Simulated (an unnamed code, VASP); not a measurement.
# PIr2 in two plane-wave programs

One calculation is typed for both programs; each brings its own data sets and cutoff. How far apart do they land? The cell is a member of a volume series, scaled by 1.015 from a relaxed one, so a pressure remains.

Main program and level: unnamed code; plane waves, with VASP 6.6.1 beside it; single point at LDA.

### Step 1. The structure

Symmetry: Fm-3m, No. 225, cubic system. Conventional cell: a = 5.545 Å, b = 5.545 Å, c = 5.545 Å, α = 90.00°, β = 90.00°, γ = 90.00°. Nearest to Ir lie 4 P at 2.40 Å. Nearest to P lie 8 Ir at 2.40 Å. Farther neighbours are not listed.

Coordinates:

```cif
data_structure
_symmetry_space_group_name_H-M 'P 1'
_symmetry_Int_Tables_number 1
_cell_length_a 3.9207
_cell_length_b 3.9207
_cell_length_c 3.9207
_cell_angle_alpha 60.000
_cell_angle_beta 60.000
_cell_angle_gamma 60.000
_cell_volume 42.62
loop_
_atom_site_label
_atom_site_type_symbol
_atom_site_fract_x
_atom_site_fract_y
_atom_site_fract_z
_atom_site_occupancy
Ir1 Ir 0.75000 0.75000 0.75000 1
Ir2 Ir 0.25000 0.25000 0.25000 1
P3 P 0.00000 0.00000 0.00000 1
```

### Step 2. VASP: single point, LDA, volume scaled by 1.015

With cell and atoms fixed, the geometry can't cause a difference; cores, projectors, grids and the points listed under the comparison can.

Lines of VASP's logs that name or quote its potential files are left out.

The input asks for a relaxation, which ended at its first step since no free force or stress exceeded the threshold; so it serves as a single point.

File INCAR:

```
SYSTEM = PIr2
PREC = Accurate
ENCUT = 450
EDIFF = 1E-06
NELM = 100
ISMEAR = 1
SIGMA = 0.15
LREAL = .FALSE.
ALGO = Normal
GGA = CA
NBANDS = 17
LASPH = .TRUE.
LORBIT = 11
LWAVE = .FALSE.
LCHARG = .FALSE.
KPAR = 4
IBRION = 2
NSW = 30
ISIF = 4
EDIFFG = -0.01
```

File POSCAR:

```
PIr2
1.0
    0.0000000000      2.7723628615      2.7723628615
    2.7723628615      0.0000000000      2.7723628615
    2.7723628615      2.7723628615      0.0000000000
Ir P
2 1
Direct
    0.7500000000      0.7500000000      0.7500000000
    0.2500000000      0.2500000000      0.2500000000
    0.0000000000      0.0000000000      0.0000000000
```

File KPOINTS:

```
Automatic mesh
0
Gamma
12 12 12
0 0 0
```

The projector-augmented-wave data sets are Ir and P (LDA family, release 64).

The run is started by

```
$ mpirun -np 4 vasp_std
```

Numbers of over 12 decimals in the logs are rounded to 6 here.

Log:

```text
[banner, memory and clock lines left out]
running    4 mpi-ranks, on    1 nodes
 distrk:  each k-point on    1 cores,    4 groups
 distr:  one band on    1 cores,    1 groups

 POSCAR found type information on POSCAR IrP
 POSCAR found :  2 types and       3 ions
 LDA part: xc-table for (Slater(with rela. corr.)+CA(PZ))
 , standard interpolation
 POSCAR, INCAR and KPOINTS ok, starting setup
 FFT: planning ... GRIDC
 FFT: planning ... GRID_SOFT
 FFT: planning ... GRID
 WAVECAR not read
 entering main loop
       N       E                     dE             d eps       ncg     rms          rms(c)
DAV:   1     0.174319307540E+03    0.17432E+03   -0.94238E+03  2448   0.112E+03
DAV:   2    -0.193527911429E+02   -0.19367E+03   -0.18434E+03  2450   0.343E+02
DAV:   3    -0.289541456927E+02   -0.96014E+01   -0.93909E+01  3317   0.781E+01
DAV:   4    -0.291497506558E+02   -0.19560E+00   -0.19498E+00  2957   0.113E+01
DAV:   5    -0.291544373426E+02   -0.46867E-02   -0.46847E-02  3483   0.167E+00    0.246E+01
DAV:   6    -0.281543441583E+02    0.10001E+01   -0.30126E+00  3613   0.196E+01    0.941E+00
DAV:   7    -0.280548839483E+02    0.99460E-01   -0.94320E-02  2979   0.260E+00    0.477E+00
DAV:   8    -0.280259165327E+02    0.28967E-01   -0.38149E-02  2860   0.112E+00    0.705E-01
DAV:   9    -0.280253788117E+02    0.53772E-03   -0.31180E-03  2998   0.432E-01    0.407E-01
DAV:  10    -0.280252376941E+02    0.14112E-03   -0.51827E-04  3233   0.262E-01    0.458E-02
DAV:  11    -0.280252238979E+02    0.13796E-04   -0.43835E-05  3274   0.709E-02    0.320E-02
DAV:  12    -0.280252223291E+02    0.15687E-05   -0.30835E-06  2995   0.104E-02    0.535E-03
DAV:  13    -0.280252221798E+02    0.14935E-06   -0.45860E-07  1602   0.547E-03
   1 F= -.28025222E+02 E0= -.28025181E+02  d E =-.280252E+02
 curvature:   0.00 expect dE= 0.000E+00 dE for cont linesearch  0.000E+00
 trial: gam= 0.00000 g(F)=  0.203E-50 g(S)=  0.114E-32 ort = 0.000E+00 (trialstep = 0.100E+01)
 search vector abs. value=  0.100E-09
 reached required accuracy - stopping structural energy minimisation
```

OUTCAR, selected parts (step 2):

```text
ion  position               nearest neighbor table
   1  0.750  0.750  0.750-   3 2.40   3 2.40   3 2.40   3 2.40   2 2.77   2 2.77   2 2.77   2 2.77
                             2 2.77   2 2.77
   2  0.250  0.250  0.250-   3 2.40   3 2.40   3 2.40   3 2.40   1 2.77   1 2.77   1 2.77   1 2.77
                             1 2.77   1 2.77
   3  0.000  0.000  0.000-   1 2.40   2 2.40   1 2.40   1 2.40   1 2.40   2 2.40   2 2.40   2 2.40

  LATTYP: Found a face centered cubic cell.
 ALAT       =     5.5447257230

 Subroutine GETGRP returns: Found 48 space group operations
 (whereof 48 operations were pure point group operations)

The static configuration has the point symmetry O_h .

 Found     72 irreducible k-points:

   k-points           NKPTS =     72   k-points in BZ     NKDIM =     72   number of bands    NBANDS=     17

   dimension x,y,z NGX =    28 NGY =   28 NGZ =   28
   dimension x,y,z NGXF=    56 NGYF=   56 NGZF=   56

   ENCUT  =  450.0 eV  33.07 Ry    5.75 a.u.   6.78  6.78  6.78*2*pi/ulx,y,z

   NELECT =      23.0000    total number of electrons

 k-points in reciprocal lattice and weights: Automatic mesh
   0.00000000  0.00000000  0.00000000       0.001
   0.08333333  0.00000000  0.00000000       0.005
   0.16666667  0.00000000  0.00000000       0.005
   0.25000000  0.00000000  0.00000000       0.005
   0.33333333  0.00000000  0.00000000       0.005
   0.41666667  0.00000000  0.00000000       0.005
   0.50000000  0.00000000  0.00000000       0.002
   0.08333333  0.08333333  0.00000000       0.003
   0.16666667  0.08333333  0.00000000       0.014
[...]
-0.33333333  0.50000000  0.16666667       0.007
  -0.25000000  0.50000000  0.25000000       0.003

 average (electrostatic) potential at core
       1 -48.7435       2 -48.7435       3 -81.2637

 E-fermi :   9.7923

 k-point     1 :       0.0000    0.0000    0.0000
  band No.  band energies     occupation
    ...
      5       3.8490      2.00000
      6       3.8490      2.00000
      7       9.2433      2.00000
      8       9.2433      2.00000
      9       9.2433      2.00000
     10      10.1792     -0.00161
     11      11.3662     -0.00000
     12      11.3662     -0.00000
     13      14.1735      0.00000
     14      14.1735      0.00000
    ...

 k-point     2 :       0.0833    0.0000    0.0000
  band No.  band energies     occupation
    ...
      5       3.9270      2.00000
      6       3.9270      2.00000
      7       9.0509      2.00000
      8       9.1238      2.00000
      9       9.1238      2.00000
     10      10.4052     -0.00000
     11      10.9996     -0.00000
     12      10.9996     -0.00000
     13      13.4746      0.00000
     14      14.0807      0.00000
    ...

 k-point     3 :       0.1667    0.0000    0.0000
  band No.  band energies     occupation
    ...
      5       4.1598      2.00000
      6       4.1598      2.00000
      7       8.5544      2.00000
      8       8.7751      2.00000
      9       8.7751      2.00000
     10      10.2042     -0.00072
     11      10.2042     -0.00072
     12      11.0033     -0.00000
     13      11.9763     -0.00000
     14      14.0435      0.00000
    ...

  Total       -1.2244964     -1.2244964     -1.2244964     -0.0000000      0.0000000     -0.0000000
  in kB      -46.0349716    -46.0349716    -46.0349716     -0.0000000      0.0000000     -0.0000000
  external PRESSURE =     -46.0349716 kB  Pullay stress =       0.0000000 kB

  energy-cutoff  :      450.00
  volume of cell :       42.62
      direct lattice vectors                 reciprocal lattice vectors
     0.000000000  2.772362861  2.772362861    -0.180351572  0.180351572  0.180351572
     2.772362861  0.000000000  2.772362861     0.180351572 -0.180351572  0.180351572
     2.772362861  2.772362861  0.000000000     0.180351572  0.180351572 -0.180351572

 POSITION                                       TOTAL-FORCE (eV/Angst)
 -----------------------------------------------------------------------------------
      4.15854      4.15854      4.15854         0.000000      0.000000      0.000000
      1.38618      1.38618      1.38618         0.000000     -0.000000     -0.000000
      0.00000      0.00000      0.00000        -0.000000     -0.000000     -0.000000
 -----------------------------------------------------------------------------------
    total drift:                                0.000000      0.000000     -0.000000

  FREE ENERGIE OF THE ION-ELECTRON SYSTEM (eV)
  ---------------------------------------------------
  free  energy   TOTEN  =       -28.0252221798 eV

  energy  without entropy=      -28.0250989101  energy(sigma->0) =      -28.02518109

 reached required accuracy - stopping structural energy minimisation

 total charge
# of ion       s       p       d       tot
------------------------------------------
    1        0.631   0.693   7.295   8.619
    2        0.631   0.693   7.295   8.619
    3        0.955   1.402   0.000   2.357
--------------------------------------------------
tot          2.217   2.788  14.591  19.596

[... 3 further parts left out ...]
```

CONTCAR:

```
PIr2
   1.00000000000000
     0.0000000000000000    2.7723628615000000    2.7723628615000000
     2.7723628615000000    0.0000000000000000    2.7723628615000000
     2.7723628615000000    2.7723628615000000    0.0000000000000000
  Ir              P
     2     1
Direct
     0.7500000000000000    0.7500000000000000    0.7500000000000000
     0.2500000000000000    0.2500000000000000    0.2500000000000000
     0.0000000000000000    0.0000000000000000    0.0000000000000000
```

### Step 3. The unnamed code: single point, LDA, volume scaled by 1.015

The unnamed code runs on its default PAW (the set named soft_2) files.

The same cell, functional (in two slightly different forms), mesh and smearing now go to the unnamed code, which takes its cutoff from its data sets.

File input.yaml:

```yaml
crystal:
  lattice:
    - [0.0, 2.77236286, 2.77236286]
    - [2.77236286, 0.0, 2.77236286]
    - [2.77236286, 2.77236286, 0.0]
  atoms:
    - { symbol: Ir, position: [0.75, 0.75, 0.75] }
    - { symbol: Ir, position: [0.25, 0.25, 0.25] }
    - { symbol: P, position: [0.0, 0.0, 0.0] }
hamiltonian:
  xc: lda
  pseudopotentials: { kind: paw }
kpoints:
  mp_grid: { grid: [12, 12, 12] }
scf:
  occupations: { method: methfessel_paxton, width: 0.15 }
  n_extra_bands: 4
output:
  forces: true
  stress: true
  eigenvalues: true
```

The run is started by

```
$ dft run input.yaml --threads 2 --pin off --max-ram 4608MiB --backend cpu --events-out ev --progress --plain --runs-dir out
```

Log:

```text
scf.n_extra_bands = 4 over 20 filled bands (N_el = 39.0): the run solves 24 bands
Engine: dft, x86_64-unknown-linux-gnu
Pseudopotentials: kind: paw
Pseudopotential: Ir, paw, valence charge 17, recommended cutoff 420 eV (normal), Ir.paw
Pseudopotential: P, paw, valence charge 5, recommended cutoff 420 eV (normal), P.paw
Functional definition: SPW92
  exchange = slater_x
  correlation = pw_c
Crystal: 3 atoms, lattice volume = 42.617 Å³
Basis set: ecut = 420 eV, 869 PW (Γ)
Bands: 24, of which v1, the nominal top of the filled ones, is band 20 counted from 1 (19 counted from 0)
Symmetry: 48 space group operations
Space group: Fm-3m (ITA 225), of the structure as read, at distance tolerance 3.5e-5 Å
k-points: 72 of 1728
Non-local potential: Ir, projectors of the file, l = 0: 3, l = 1: 2, l = 2: 2, l = 3: 1
Non-local potential: P, projectors of the file, l = 0: 2, l = 1: 2, l = 2: 2
PAW form: soft (Blöchl's): semilocal exchange-correlation on the pseudo side does not see the compensation charge
PAW frozen core: Ir, regenerated for the run's functional, and the local potential with it (the file was generated under x = pbe(κ = 0.804, μ = 0.219515), c = pbe(β = 0.066725))
PAW frozen core: P, regenerated for the run's functional, and the local potential with it (the file was generated under x = pbe(κ = 0.804, μ = 0.219515), c = pbe(β = 0.066725))
PAW one-centre angular grid: Ir, 590 points (default); XC on 64 Gauss nodes
PAW one-centre angular grid: P, 110 points (default); XC on 64 Gauss nodes
Initial density: superposition of atomic densities (neutral atoms: chi_scale 0, normalization atom), corrected by the library's trained network
Initial wavefunctions: pseudopotential atomic-orbital guess
Functional: x = slater, c = lda
SCF iter   1: F=—  HF=-24054.062999 eV  |F-HF|=—  |Δ(HF+E_count)|=         —  Δρ=5.91e-3  dr2=6.73e-3  ethr=1.77e-3  ⟨swp⟩=5.1  Hψ=7337  notcnv=0
preconditioner: auto → Kerker (q_TF=auto, 2.688 Å⁻¹)  [metal: Δε(μ)=0.066 eV  Ē_g=8.503 eV  σ=0.150 eV  W_gap=0.36  n_scr=14 (ndim 8)  ℏωp=27.3 eV  f_vac=0.002  D(μ)=0.94/eV (n_scr^D=8)]
SCF iter   2: F=—  HF=-24054.062573 eV  |F-HF|=—  |Δ(HF+E_count)|=   4.25e-4  S|Δr|=    0.00e0  Δρ=3.25e-3  dr2=1.77e-3  ethr=1.73e-5  ⟨swp⟩=2.1  Hψ=2846  notcnv=0
SCF iter   3: F=—  HF=-24054.062301 eV  |F-HF|=—  |Δ(HF+E_count)|=   2.72e-4  S|Δr|=    0.00e0  Δρ=4.42e-4  dr2=8.24e-5  ethr=4.55e-6  ⟨swp⟩=1.5  Hψ=2064  notcnv=0
SCF iter   4: F=—  HF=-24054.062275 eV  |F-HF|=—  |Δ(HF+E_count)|=   2.60e-5  S|Δr|=    0.00e0  Δρ=1.33e-4  dr2=4.79e-6  ethr=2.11e-7  ⟨swp⟩=2.2  Hψ=2313  notcnv=0
SCF iter   5: F=-24054.062274 eV  HF=-24054.062274 eV  |F-HF|=4.86e-9  |Δ(HF+E_count)|=   9.72e-7  S|Δr|=    0.00e0  Δρ=9.81e-6  dr2=2.26e-8  ethr=2.56e-10  ⟨swp⟩=5.3  Hψ=8561  notcnv=0
SCF 1 converged in 5 iterations: F = -24054.062274 eV  dr2 = 2.26e-8
  greatest PAW one-centre occupation: 1.000 electrons in one spin orbital (limit 2), on the Ir atom at site 1 (counted from 0), in its partial waves of l = 0
SCF converged after 5 iterations
Stability not checked: this state was not tested for a lower state beside it, because cold or Methfessel-Paxton smearing, or corrected tetrahedra, fill the levels in a way that the test cannot read (fill_not_monotonic; see scf.lower_state_search)
Free energy (F): -24054.062274 eV
Harris-Foulkes:  -24054.062274 eV  (|F-HF|=4.86e-9)
Internal energy: -24054.062072 eV  (E = F + TS)
E sigma→0 (E₀):  -24054.062224 eV
Entropy (-TS):   -0.000202 eV (-0.067 meV/atom)
Fermi energy:    20.278322 eV
--- Per-component energies (eV) ---
  E_band       = -275.697964
  E_kinetic    = 1330.999721
  E_local      = -2895.467427  (includes V_loc(G=0)·N_el)
  E_nonlocal   = 192.895293
  E_hartree    = 1124.133512
  E_xc         = -598.113534
  E_vxc        = -666.055881  (∫ρ·V_xc dr)
  E_paw        = -18447.599111  (= ΣΔE_a)
  E_vpaw       = -486.336006  (= ΣTr[D̂ρ^β])
  E_aug_tail   = 0.000106  (compensation charges beyond the density's cutoff)
  E_ewald      = -4761.851188
  E_core_change = 0.940556  (= ΣΔE_core)
  E_smearing   = -0.000202  (= −TS)
  E_closure    = -0.000000  (closes the sum)
  Σ components = -24054.062274   (vs F -24054.062274, Δ=0.00e0)
--- Forces (eV/Å), atoms counted from 1 ---
  atom   1  Ir    -0.00000000     0.00000000     0.00000000
  atom   2  Ir    -0.00000000     0.00000000    -0.00000000
  atom   3  P     -0.00000000     0.00000000     0.00000000
  max |Σ_I F_I| component: 4.63e-17 eV/Å
--- Stress (GPa, compression-positive) ---
       -6.454390       0.000000      -0.000000
        0.000000      -6.454390      -0.000000
        0.000000      -0.000000      -6.454390
  P = ⅓ Tr σ = -6.4544 GPa (-64.544 kbar)
--- Band table (eV; the first three rows and the last of 72) ---
  k-point 0: bands = [... 16 lower, 19.7343, 20.6022, 21.8632, 21.8632, 24.6485, 24.6485, 24.6485, 25.2375]
  k-point 1: bands = [... 16 lower, 19.6145, 20.8292, 21.4925, 21.4925, 23.9432, 24.5584, 24.5584, 25.3357]
  k-point 2: bands = [... 16 lower, 19.2651, 20.6931, 20.6931, 21.4335, 22.4351, 24.5272, 24.5272, 25.6266]
  k-point 71: bands = [... 16 lower, 17.7366, 18.5151, 18.8927, 19.2683, 22.0646, 22.0646, 27.5468, 27.5468]
```

The job ended after 2.7 s (2 threads of AMD EPYC 7B13 (Zen 3), shared host; peak memory 0.41 GiB).

The run ends at a pressure of -6.45 GPa.

### Step 4. Differences

Known differences besides the potentials themselves: the two LDA forms differ slightly; the data sets hold 39 valence electrons in the unnamed code (default PAW (the set named soft_2) files) and 23 in VASP; the cutoff is 420 eV in the unnamed code and 450 eV in VASP; VASP's log shows a relativistic correction to its local exchange, the unnamed code's none. Total energies have different zeros and are not compared.

Compared:

```csv
quantity,unnamed code,VASP,difference
pressure (GPa),-6.45,-4.60,-1.85
pressure without the unnamed code's Pulay correction (GPa),-6.51,-4.60,-1.90
```

The unnamed code's pressure holds a Pulay correction of 0.05 GPa; VASP's holds none.

### Step 5. What the set-up changes

Further runs change the set-up of one program: the unnamed code's method, potentials or start, or VASP's data sets, cutoff or form of LDA. The table gives the unnamed code less VASP for each quantity, since a change that brings one quantity closer may part another.

```csv
run,pressure (GPa)
as above,-1.9
cores kept as stored,-1.7
The unnamed code's all-electron LAPW method,-1.8
The unnamed code's larger PAW set (cutoff 740 eV),-1.7
norm-conserving potentials (cutoff 925 eV),-2.3
```

Wall times of the further runs, in the table's order: the unnamed code 1.9 s, the unnamed code 27 s, the unnamed code 7 s and the unnamed code 4.7 s, on 2 threads of AMD EPYC 7B13 (Zen 3), shared host.

### Step 6. Summary of results

| Property | Result |
| --- | --- |
| difference in pressure (single point, LDA, volume scaled by 1.015) | -1.9 GPa |

What this shows: The difference in pressure is -1.9 GPa (single point, LDA, volume scaled by 1.015), beyond the 1 GPa picked in this series as the mark of a large difference. For single point, LDA, volume scaled by 1.015, no further run moves any of the tabulated differences by more than a quarter of its size. Such differences can come from data sets, numerical settings and the points named under the comparisons, not from the functional's error against experiment.

[Lines on the potential files, build, host, timing and source positions are cut from VASP's logs without a mark.]

[Logs are printed without paths, hosts, clocks, repeated set-up lines and the standing remarks that a program may print on its own settings, such as how far it seeks lower states.]

[Hosts, paths, dates, database ids (printed as entryN), source tags and the programs' standing remarks are cut or masked in the printed files.]
